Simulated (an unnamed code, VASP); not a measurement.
**SrFe2As2 in two plane-wave programs**

One calculation is typed for both programs; each brings its own data sets and cutoff. How far apart do they land?

Main program and level: unnamed code; plane waves, with VASP 6.6.1 beside it; single point at PBE, single point at PBEsol and single point at PBEsol, spin-orbit coupling.

## 1. The structure

Symmetry: Fmmm, No. 69, orthorhombic system. The conventional cell has a = 5.518 Å, b = 5.578 Å, c = 12.296 Å, α = 90.00°, β = 90.00°, γ = 90.00°. Sr has 8 As at 3.24 to 3.27 Å nearest. As has 4 Fe at 2.39 Å and 4 Sr at 3.24 to 3.27 Å nearest. Nearest to Fe lie 4 As at 2.39 Å. Farther neighbours are not listed.

As a file:

```cif
data_structure
_symmetry_space_group_name_H-M 'P 1'
_symmetry_Int_Tables_number 1
_cell_length_a 6.7513
_cell_length_b 6.7388
_cell_length_c 3.9230
_cell_angle_alpha 73.269
_cell_angle_beta 72.919
_cell_angle_gamma 33.812
_cell_volume 94.62
loop_
_atom_site_label
_atom_site_type_symbol
_atom_site_fract_x
_atom_site_fract_y
_atom_site_fract_z
_atom_site_occupancy
Sr1 Sr 0.00000 0.00000 0.00000 1
As2 As 0.63880 0.63880 0.36120 1
As3 As 0.36120 0.36120 0.63880 1
Fe4 Fe 0.25000 0.25000 0.25000 1
Fe5 Fe 0.75000 0.75000 0.75000 1
```

## 2. VASP: single point, PBE

With cell and atoms fixed, the geometry can't cause a difference; cores, projectors, grids and the points listed under the comparison can.

Lines of VASP's logs that name or quote its potential files are left out.

INCAR

```
SYSTEM = SrFe2As2
PREC = Accurate
ENCUT = 400
EDIFF = 1E-07
NELM = 200
ISMEAR = 1
SIGMA = 0.15
LREAL = .FALSE.
ALGO = Normal
GGA = PE
NBANDS = 26
ISPIN = 2
MAGMOM = 0 0 0 3.6 -3.6
LASPH = .TRUE.
LMAXMIX = 4
LORBIT = 11
LWAVE = .FALSE.
LCHARG = .FALSE.
KPAR = 8
```

POSCAR

```
SrFe2As2
1.0
    0.0000000000      2.7891500000      6.1482500000
    2.7587500000      0.0000000000      6.1482500000
    2.7587500000      2.7891500000      0.0000000000
Sr As Fe
1 2 2
Direct
    0.0000000000      0.0000000000      0.0000000000
    0.6388000000      0.6388000000      0.3612000000
    0.3612000000      0.3612000000      0.6388000000
    0.2500000000      0.2500000000      0.2500000000
    0.7500000000      0.7500000000      0.7500000000
```

KPOINTS

```
Automatic mesh
0
Gamma
8 8 8
0 0 0
```

Potentials, in the order of the species: Sr_sv, As and Fe (PBE family, release 64).

Command:

```sh
$ mpirun -np 8 vasp_std
```

Numbers of over 12 decimals in the logs are rounded to 6 here.

Log:

```text
[banner, memory and clock lines left out]
running    8 mpi-ranks, on    1 nodes
 distrk:  each k-point on    1 cores,    8 groups
 distr:  one band on    1 cores,    1 groups

 POSCAR found type information on POSCAR SrAsFe
 POSCAR found :  3 types and       5 ions
|                                                                             |
|           W    W    AA    RRRRR   N    N  II  N    N   GGGG   !!!           |
|           W    W   A  A   R    R  NN   N  II  NN   N  G    G  !!!           |
|           W    W  A    A  R    R  N N  N  II  N N  N  G       !!!           |
|           W WW W  AAAAAA  RRRRR   N  N N  II  N  N N  G  GGG   !            |
|           WW  WW  A    A  R   R   N   NN  II  N   NN  G    G                |
|           W    W  A    A  R    R  N    N  II  N    N   GGGG   !!!           |
|                                                                             |
|     For optimal performance we recommend to set                             |
|       NCORE = 2 up to number-of-cores-per-socket                            |
|     NCORE specifies how many cores store one orbital (NPAR=cpu/NCORE).      |
|     This setting can greatly improve the performance of VASP for DFT.       |
|     The default, NCORE=1 might be grossly inefficient on modern             |
|     multi-core architectures or massively parallel machines. Do your        |
|     Unfortunately you need to use the default for GW and RPA                |
|     calculations (for HF NCORE is supported but not extensively tested      |
|     yet).                                                                   |
|                                                                             |

 LDA part: xc-table for (Slater+PW92), standard interpolation
 POSCAR, INCAR and KPOINTS ok, starting setup
 FFT: planning ... GRIDC
 FFT: planning ... GRID_SOFT
 FFT: planning ... GRID
 WAVECAR not read
 entering main loop
       N       E                     dE             d eps       ncg     rms          rms(c)
DAV:   1     0.243972555611E+03    0.24397E+03   -0.13154E+04  9880   0.114E+03
DAV:   2    -0.121993392856E+02   -0.25617E+03   -0.24595E+03  9886   0.302E+02
DAV:   3    -0.323965819782E+02   -0.20197E+02   -0.19595E+02 12940   0.920E+01
DAV:   4    -0.334214022051E+02   -0.10248E+01   -0.10159E+01 16390   0.199E+01
DAV:   5    -0.334577472270E+02   -0.36345E-01   -0.36299E-01 14748   0.297E+00    0.271E+01
DAV:   6    -0.441947398928E+02   -0.10737E+02   -0.98897E+01 13956   0.119E+02    0.445E+01
DAV:   7    -0.298289254244E+02    0.14366E+02   -0.53560E+01 12738   0.969E+01    0.698E+00
DAV:   8    -0.302250215731E+02   -0.39610E+00   -0.51488E+00 13096   0.114E+01    0.638E+00
DAV:   9    -0.300671409966E+02    0.15788E+00   -0.75188E-01 16872   0.850E+00    0.292E+00
DAV:  10    -0.300699178892E+02   -0.27769E-02   -0.51387E-02 12494   0.132E+00    0.173E+00
DAV:  11    -0.300741636784E+02   -0.42458E-02   -0.17781E-02 15424   0.138E+00    0.942E-01
DAV:  12    -0.300712068816E+02    0.29568E-02   -0.66587E-03 16328   0.991E-01    0.239E-01
DAV:  13    -0.300713602007E+02   -0.15332E-03   -0.17150E-03 15166   0.355E-01    0.204E-01
DAV:  14    -0.300714408780E+02   -0.80677E-04   -0.33466E-04 16576   0.207E-01    0.128E-01
DAV:  15    -0.300715172172E+02   -0.76339E-04   -0.20814E-04 15926   0.175E-01    0.846E-02
DAV:  16    -0.300715322508E+02   -0.15034E-04   -0.95136E-05 15736   0.131E-01    0.329E-02
DAV:  17    -0.300715335857E+02   -0.13348E-05   -0.37759E-05 16136   0.734E-02    0.513E-03
DAV:  18    -0.300715337350E+02   -0.14936E-06   -0.37903E-06 12226   0.126E-02    0.413E-03
DAV:  19    -0.300715336673E+02    0.67714E-07   -0.17590E-07  6928   0.473E-03
   1 F= -.30071534E+02 E0= -.30073298E+02  d E =0.529276E-02  mag=     0.0000
```

OUTCAR, selected parts (step 2):

```text
ion  position               nearest neighbor table
   1  0.000  0.000  0.000-   2 3.24   2 3.24   3 3.24   3 3.24   3 3.27   2 3.27   2 3.27   3 3.27
                             4 3.65   5 3.65   5 3.65   4 3.65   5 3.65   4 3.65   5 3.65   4 3.65
   2  0.639  0.639  0.361-   4 2.39   4 2.39   5 2.39   5 2.39   1 3.24   1 3.24   1 3.27   1 3.27

  LATTYP: Found a face centered orthorhombic cell.
 ALAT       =     5.5175000000
 B/A-ratio  =     1.0110194835
 C/A-ratio  =     2.2286361577

 Subroutine GETGRP returns: Found  8 space group operations
 (whereof  8 operations were pure point group operations)

The static configuration has the point symmetry D_2h.

 Found     95 irreducible k-points:

   k-points           NKPTS =     95   k-points in BZ     NKDIM =     95   number of bands    NBANDS=     26

   dimension x,y,z NGX =    48 NGY =   48 NGZ =   28
   dimension x,y,z NGXF=    96 NGYF=   96 NGZF=   56

   ENCUT  =  400.0 eV  29.40 Ry    5.42 a.u.  11.01 10.99  6.40*2*pi/ulx,y,z

   NELECT =      36.0000    total number of electrons

 k-points in reciprocal lattice and weights: Automatic mesh
   0.00000000  0.00000000  0.00000000       0.002
   0.12500000  0.00000000  0.00000000       0.016
   0.25000000  0.00000000  0.00000000       0.016
   0.37500000 -0.00000000  0.00000000       0.016
   0.50000000  0.00000000  0.00000000       0.008
   0.12500000  0.12500000  0.00000000       0.004
   0.25000000  0.12500000  0.00000000       0.016
   0.37500000  0.12500000  0.00000000       0.016
   0.50000000  0.12500000  0.00000000       0.016
[...]
-0.12500000  0.37500000  0.50000000       0.004
   0.00000000  0.50000000  0.50000000       0.002

 average (electrostatic) potential at core
       1 -36.5545       2 -49.3963       3 -49.3963       4 -44.1011       5 -44.1011

 E-fermi :   5.1289

 spin component 1
 k-point     1 :       0.0000    0.0000    0.0000
  band No.  band energies     occupation
    ...
     14       3.4652      1.00000
     15       4.7801      1.00244
     16       4.9329      1.03453
     17       4.9369      1.03502
     18       4.9376      1.03508
     19       5.8141     -0.00000
     20       5.8513     -0.00000
     21       7.3742     -0.00000
     22       7.3938     -0.00000
     23       7.5493     -0.00000
    ...

 k-point     2 :       0.1250    0.0000    0.0000
  band No.  band energies     occupation
    ...
     14       3.4961      1.00000
     15       4.5321      1.00000
     16       4.7858      1.00284
     17       4.8435      1.01081
     18       4.9888      1.01685
     19       5.7656     -0.00000
     20       5.8800     -0.00000
     21       7.0735     -0.00000
     22       7.1617     -0.00000
     23       7.6684     -0.00000
    ...

 k-point     3 :       0.2500    0.0000    0.0000
  band No.  band energies     occupation
    ...
     14       3.4888      1.00000
     15       4.1064      1.00000
     16       4.5868      1.00000
     17       4.6034      1.00000
     18       5.0042      0.99765
     19       5.5182     -0.00075
     20       6.0726     -0.00000
     21       6.8080     -0.00000
     22       7.1763     -0.00000
     23       7.7200     -0.00000
    ...

 k-point     4 :       0.3750   -0.0000    0.0000
  band No.  band energies     occupation
    ...
     14       3.4067      1.00000
     15       3.7917      1.00000
     16       4.2512      1.00000
     17       4.4263      1.00000
     18       4.9294      1.03399
     19       5.5045     -0.00114
     20       6.1294     -0.00000
     21       6.6742     -0.00000
     22       6.8752     -0.00000
     23       8.0826     -0.00000
    ...

 k-point     5 :       0.5000    0.0000    0.0000
  band No.  band energies     occupation
    ...
     14       3.5857      1.00000
     15       3.6238      1.00000
     16       3.9974      1.00000
     17       4.3842      1.00000
     18       4.8697      1.01733
     19       5.6716     -0.00000
     20       6.0665     -0.00000
     21       6.2685     -0.00000
     22       7.1328     -0.00000
     23       7.9441     -0.00000
    ...

 k-point     6 :       0.1250    0.1250    0.0000
  band No.  band energies     occupation
    ...
     14       3.4744      1.00000
     15       4.6948      1.00017
     16       4.9378      1.03511
     17       4.9489      1.03536
     18       4.9545      1.03482
     19       5.8142     -0.00000
     20       5.9727     -0.00000
     21       7.1281     -0.00000
     22       7.3883     -0.00000
     23       7.3979     -0.00000
    ...

  Total        0.1870833     -0.4617303     -1.3990030     -0.0000000      0.0000000      0.0000000
  in kB        3.1679611     -7.8186761    -23.6899147     -0.0000000      0.0000000      0.0000000
  external PRESSURE =      -9.4468766 kB  Pullay stress =       0.0000000 kB

  energy-cutoff  :      400.00
  volume of cell :       94.62
      direct lattice vectors                 reciprocal lattice vectors
     0.000000000  2.789150000  6.148250000    -0.181241504  0.179266085  0.081323954
     2.758750000  0.000000000  6.148250000     0.181241504 -0.179266085  0.081323954
     2.758750000  2.789150000  0.000000000     0.181241504  0.179266085 -0.081323954

 POSITION                                       TOTAL-FORCE (eV/Angst)
 -----------------------------------------------------------------------------------
      0.00000      0.00000      0.00000         0.000000      0.000000      0.000000
      2.75875      2.78915      7.85500         0.000000      0.000000      0.742726
      2.75875      2.78915      4.44150         0.000000      0.000000     -0.742726
      1.37938      1.39457      3.07412        -0.000000     -0.000000      0.000000
      4.13813      4.18372      9.22237         0.000000     -0.000000     -0.000000
 -----------------------------------------------------------------------------------
    total drift:                                0.000000     -0.000000      0.000000

  FREE ENERGIE OF THE ION-ELECTRON SYSTEM (eV)
  ---------------------------------------------------
  free  energy   TOTEN  =       -30.0715336673 eV

  energy  without entropy=      -30.0768264255  energy(sigma->0) =      -30.07329792

 total charge
# of ion       s       p       d       tot
------------------------------------------
    1        2.009   5.767   0.231   8.006
    2        1.208   1.589   0.063   2.860
    3        1.208   1.589   0.063   2.860
    4        0.387   0.460   6.360   7.207
    5        0.387   0.460   6.360   7.207
--------------------------------------------------
tot          5.199   9.864  13.078  28.140

 magnetization (x)
# of ion       s       p       d       tot
------------------------------------------
    1        0.000   0.000   0.000   0.000
    2        0.000   0.000   0.000   0.000
    3        0.000   0.000   0.000   0.000
    4        0.023   0.037   1.743   1.803
    5       -0.023  -0.037  -1.743  -1.803
--------------------------------------------------
tot          0.000   0.000   0.000   0.000

[... 1 further part left out ...]
```

The run ends at a pressure of -0.94 GPa, with forces up to 0.74 eV/Å.

[end of part 1 of 3]

[Lines on the potential files, build, host, timing and source positions are cut from VASP's logs without a mark.]

[Logs are printed without paths, hosts, clocks, repeated set-up lines and the standing remarks that a program may print on its own settings, such as how far it seeks lower states.]

[Hosts, paths, dates, database ids (printed as entryN), source tags and the programs' standing remarks are cut or masked in the printed files.]
